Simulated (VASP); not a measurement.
TeAs, 2 atoms in the cell. It takes space group Fm-3m (No. 225, cubic). Conventional cell: a = 5.935 Å, b = 5.935 Å, c = 5.935 Å, α = 90.00°, β = 90.00°, γ = 90.00°. Around Te (site symmetry m-3m) lie 6 As at 2.97 Å. As (site symmetry m-3m) is surrounded by 6 Te at 2.97 Å. The cell comes from a database or a generator and needn't be the stable form of this composition.

| Item | Value |
| --- | --- |
| Program | VASP 6.6.1 |
| Task | single point |
| Functional | PBE |
| Potentials or basis | VASP PAW PBE potentials, release 54 (Te, As) |
| Cutoff | 520 eV |
| k mesh | 8 × 8 × 8 |
| Occupations | gaussian, width 0.02 eV |
| Spin | no spin polarisation |
| Further INCAR settings | ALGO = Fast; EDIFF = 1e-07; NBANDS = 12 |

Potentials or basis: VASP PAW PBE potentials, release 54 (Te, As).

Run with:

```sh
$ cat potpaw_PBE.54/Te/POTCAR potpaw_PBE.54/As/POTCAR > POTCAR
$ mpirun -np 1 vasp_std > vasp.out
```

Hardware: 1 thread of Intel(R) Xeon(R) Platinum 8375C CPU @ 2.90GHz (Ice Lake), on a shared host.

Q: How long does it take, and how much memory?

A: It took 17 s on 1 thread of Intel(R) Xeon(R) Platinum 8375C CPU @ 2.90GHz (Ice Lake), on a shared host, peak memory 0.18 GiB. Counts: scf iterations 12, k points 29.
